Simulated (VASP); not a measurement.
# LaCu2: cell size against the level of theory, part 3 of 3

Aim: relax LaCu2 at several levels and hold each cell against experiment. LASPH is on for some levels and off for others; the table marks which. The start is a cell from a database of measured crystal structures.

VASP 6.6.1, plane waves and PAW; the level of theory is named at each step.

Still holding for the runs below: This run has no spin polarisation. Its electron count is odd, so without a moment it is a metal by construction. The k-mesh is coarse for a metal.

So far. Step 3 (Relaxation with LDA): It ends at 19.20 Å³/atom, -7.8 % from the start, with 0.04 GPa left. The conventional cell has a = 4.226 and c = 3.724 Å. Step 4 (Relaxation with PBE): It ends at 20.99 Å³/atom, +0.9 % from the start, with 0.02 GPa left. The conventional cell has a = 4.358 and c = 3.828 Å.

### Step 5. Relaxation with r2SCAN (continued)

Level of this step: r2SCAN; plane waves and PAW (La, Cu) (VASP).

The steps of the relaxation:

```
step  energy less that of the first step (eV)  largest force (eV/Å)  pressure (GPa)  volume (Å³)
   1                                   0.0000                0.0000           -0.82        62.44
   2                                  -0.0020                0.0000            0.35        61.48
   3                                  -0.0022                0.0000            0.07        61.71
   4                                  -0.0024                0.0000           -0.04        61.75
   5                                  -0.0024                0.0000            0.15        61.77
   6                                  -0.0025                0.0000           -0.08        61.81
   7                                  -0.0025                0.0000           -0.06        61.80
```

```
conventional cell, symmetrised  before  after  change
                         a (Å)   4.345  4.318  -0.6 %
                         b (Å)   4.345  4.318  -0.6 %
                         c (Å)   3.819  3.827  +0.2 %
              volume (Å³/atom)   20.81  20.60  -1.0 %
```

Final coordinates:

```cif
data_structure
_symmetry_space_group_name_H-M 'P 1'
_symmetry_Int_Tables_number 1
_cell_length_a 4.3183
_cell_length_b 4.3183
_cell_length_c 3.8268
_cell_angle_alpha 90.000
_cell_angle_beta 90.000
_cell_angle_gamma 120.000
_cell_volume 61.80
loop_
_atom_site_label
_atom_site_type_symbol
_atom_site_fract_x
_atom_site_fract_y
_atom_site_fract_z
_atom_site_occupancy
La1 La 0.00000 0.00000 0.00000 1
Cu2 Cu 0.33333 0.66667 0.50000 1
Cu3 Cu 0.66667 0.33333 0.50000 1
```

It ends at 20.60 Å³/atom, -1.0 % from the start, with -0.06 GPa left. The conventional cell has a = 4.318 and c = 3.827 Å.

### Step 6. Relaxation with PBEsol + D3(BJ)

This step: PBEsol with D3(BJ); plane waves and PAW (La, Cu) (VASP 6.6.1).

A dispersion term adds the long-range attraction that semilocal functionals lack. D3 with Becke-Johnson damping keeps a finite attraction at short range.

INCAR reads:

```
SYSTEM = LaCu2
PREC = Accurate
ENCUT = 520
EDIFF = 1E-06
NELM = 100
ISMEAR = -1
SIGMA = 0.05
LREAL = .FALSE.
ALGO = Normal
GGA = PS
IVDW = 12
NBANDS = 22
LORBIT = 11
LWAVE = .FALSE.
LCHARG = .FALSE.
KPAR = 2
IBRION = 2
NSW = 60
ISIF = 3
EDIFFG = -0.01
```

POSCAR reads:

```
LaCu2
1.0
    4.3450000000      0.0000000000      0.0000000000
   -2.1725000000      3.7628803794      0.0000000000
    0.0000000000      0.0000000000      3.8190000000
La Cu
1 2
Direct
    0.0000000000      0.0000000000      0.0000000000
    0.3333333333      0.6666666667      0.5000000000
    0.6666666667      0.3333333333      0.5000000000
```

KPOINTS reads:

```
Automatic mesh
0
Gamma
6 6 6
0 0 0
```

Potentials, in the order of the species: La and Cu (PBE family, release 64).

Command:

```sh
> mpirun -np 2 vasp_std
```

Log:

```text
[banner, memory and clock lines left out]
running    2 mpi-ranks, on    1 nodes
[...]
[... a notice as in an earlier step ...]

 LDA part: xc-table for (Slater+PW92), standard interpolation
 POSCAR, INCAR and KPOINTS ok, starting setup
[...]
entering main loop
       N       E                     dE             d eps       ncg     rms          rms(c)
[... 18 cycles as in an earlier step ...]
   1 F= -.15861860E+02 E0= -.15854677E+02  d E =-.158619E+02
[... from here on, the cycles between the ionic steps are left out ...]
   2 F= -.15977291E+02 E0= -.15969711E+02  d E =-.115431E+00
   3 F= -.16002737E+02 E0= -.15995479E+02  d E =-.140877E+00
   4 F= -.16002693E+02 E0= -.15995427E+02  d E =-.140833E+00
   5 F= -.16005088E+02 E0= -.15997598E+02  d E =-.239562E-02
   6 F= -.16006495E+02 E0= -.15998669E+02  d E =-.380262E-02
   7 F= -.16005799E+02 E0= -.15997059E+02  d E =-.310659E-02
   8 F= -.16006769E+02 E0= -.15998669E+02  d E =-.407587E-02
[...]
reached required accuracy - stopping structural energy minimisation
```

It took 2.6 min on 2 MPI ranks of Intel Xeon Platinum 8488C (Sapphire Rapids), shared host; peak memory 0.44 GiB; 5.1 min of CPU time.

From OUTCAR (step 6):

```text
 Edisp (eV)   -1.56395

 Edisp (eV)   -1.55990

  Total       0.01261     0.01261    -0.01332     0.00000     0.00000     0.00000
  in kB       0.35896     0.35896    -0.37916     0.00000     0.00000     0.00000
  external pressure =        0.11 kB  Pullay stress =        0.00 kB

 POSITION                                       TOTAL-FORCE (eV/Angst)
 -----------------------------------------------------------------------------------
     -0.00000      0.00000      0.00000        -0.000000      0.000000      0.000000
     -0.00000      2.43966      1.81936         0.000000     -0.000000     -0.000000
      2.11281      1.21983      1.81936        -0.000000      0.000000      0.000000
 -----------------------------------------------------------------------------------
    total drift:                               -0.000000      0.000000     -0.000000

  FREE ENERGIE OF THE ION-ELECTRON SYSTEM (eV)
  ---------------------------------------------------
  free  energy   TOTEN  =       -16.0067685123 eV

  energy  without entropy=      -15.9905694777  energy(sigma->0) =      -15.99866900

[... 2 parts as in an earlier step ...]

[... 2 further parts left out ...]
[key lines of the parts left out:]
E-fermi :   8.3280
```

After so large a change of volume the plane waves of the start cell no longer fit, so the final stress carries a basis-set error. Dispersion corrections of this kind ignore metallic screening and tend to overbind metals.

It ends at 18.76 Å³/atom, -9.9 % from the start, with 0.01 GPa left. The conventional cell has a = 4.226 and c = 3.639 Å. Against plain PBEsol, the dispersion term moves a by -1.3 % and c by -3.0 %.

### Step 7. The cells as a table

This step: relaxed cells at several levels; plane waves and PAW (VASP 6.6.1).

This step runs nothing: it gathers the runs above.

Lengths are those of the conventional cell; cost is the wall time of each run, as given at its step, times its ranks, without the set-up around it; LASPH differs between rows, which moves results and costs too. Results by level, by row:

```
          level  volume (Å³/atom)  change from the start (%)  a (Å)  c (Å)  cost (core minutes)  LASPH
         PBEsol             19.87                       -4.6  4.282  3.753                 3.43    off
            LDA              19.2                       -7.8  4.226  3.724                 4.13    off
            PBE             20.99                        0.9  4.358  3.828                 2.27    off
         r2SCAN              20.6                         -1  4.318  3.827                 10.8     on
PBEsol + D3(BJ)             18.76                       -9.9  4.226  3.639                 5.17    off
```

### Step 8. What came out

```json
{
 "volume, PBEsol": "19.87 Å³/atom",
 "volume, LDA": "19.20 Å³/atom",
 "volume, PBE": "20.99 Å³/atom",
 "volume, r2SCAN": "20.60 Å³/atom",
 "volume, PBEsol + D3(BJ)": "18.76 Å³/atom"
}
```

What this shows: For LaCu2 the levels give volumes between 18.76 Å³/atom (PBEsol + D3(BJ)) and 20.99 Å³/atom (PBE), a spread of 11.9 %, while the cost of the finished runs spans a factor of 4.8. Against the volume of the start, a cell from experiment, PBE comes nearest (+0.9 %) and PBEsol + D3(BJ) lies farthest (-9.9 %); thermal expansion is in that cell alone. Within 2 % of it: PBE and r2SCAN. The costs hold the number of ionic steps as well as the price of the functional. Against the listed lengths the levels give a from -2.7 % to +0.3 % and c from -4.7 % to +0.2 %. Adding D3(BJ) to PBEsol changes the volume by -5.6 % (a by -1.3 % and c by -3.0 %). Pairwise corrections of the D and TS kind ignore the screening in a metal, so they may overbind here. Within 0.02 Å all end in space group P6/mmm; the runs can't lower the symmetry of the start. The k-sampling is coarse for a metal, so the Fermi level, pressures and the shape of the cell carry errors. LASPH is on for some levels and off for others, so differences between them are not the functional's alone. Each is a single relaxation on the plane waves of the start cell, so larger changes of volume carry a basis-set error that was not tested here. Zero-point and thermal expansion are not included.

[Lines on the potential files, build, host, timing and source positions are cut from VASP's logs without a mark.]

[Logs are printed without paths, hosts, clocks, repeated set-up lines and the standing remarks that a program may print on its own settings, such as how far it seeks lower states.]

[Hosts, paths, dates, database ids (printed as entryN), source tags and the programs' standing remarks are cut or masked in the printed files.]

[A measured line is paired with the nearest computed mode of its activity, which favours agreement.]

[In band tables of VASP the shares of atoms and orbitals are scaled to a sum of 1 inside the atoms' spheres.]
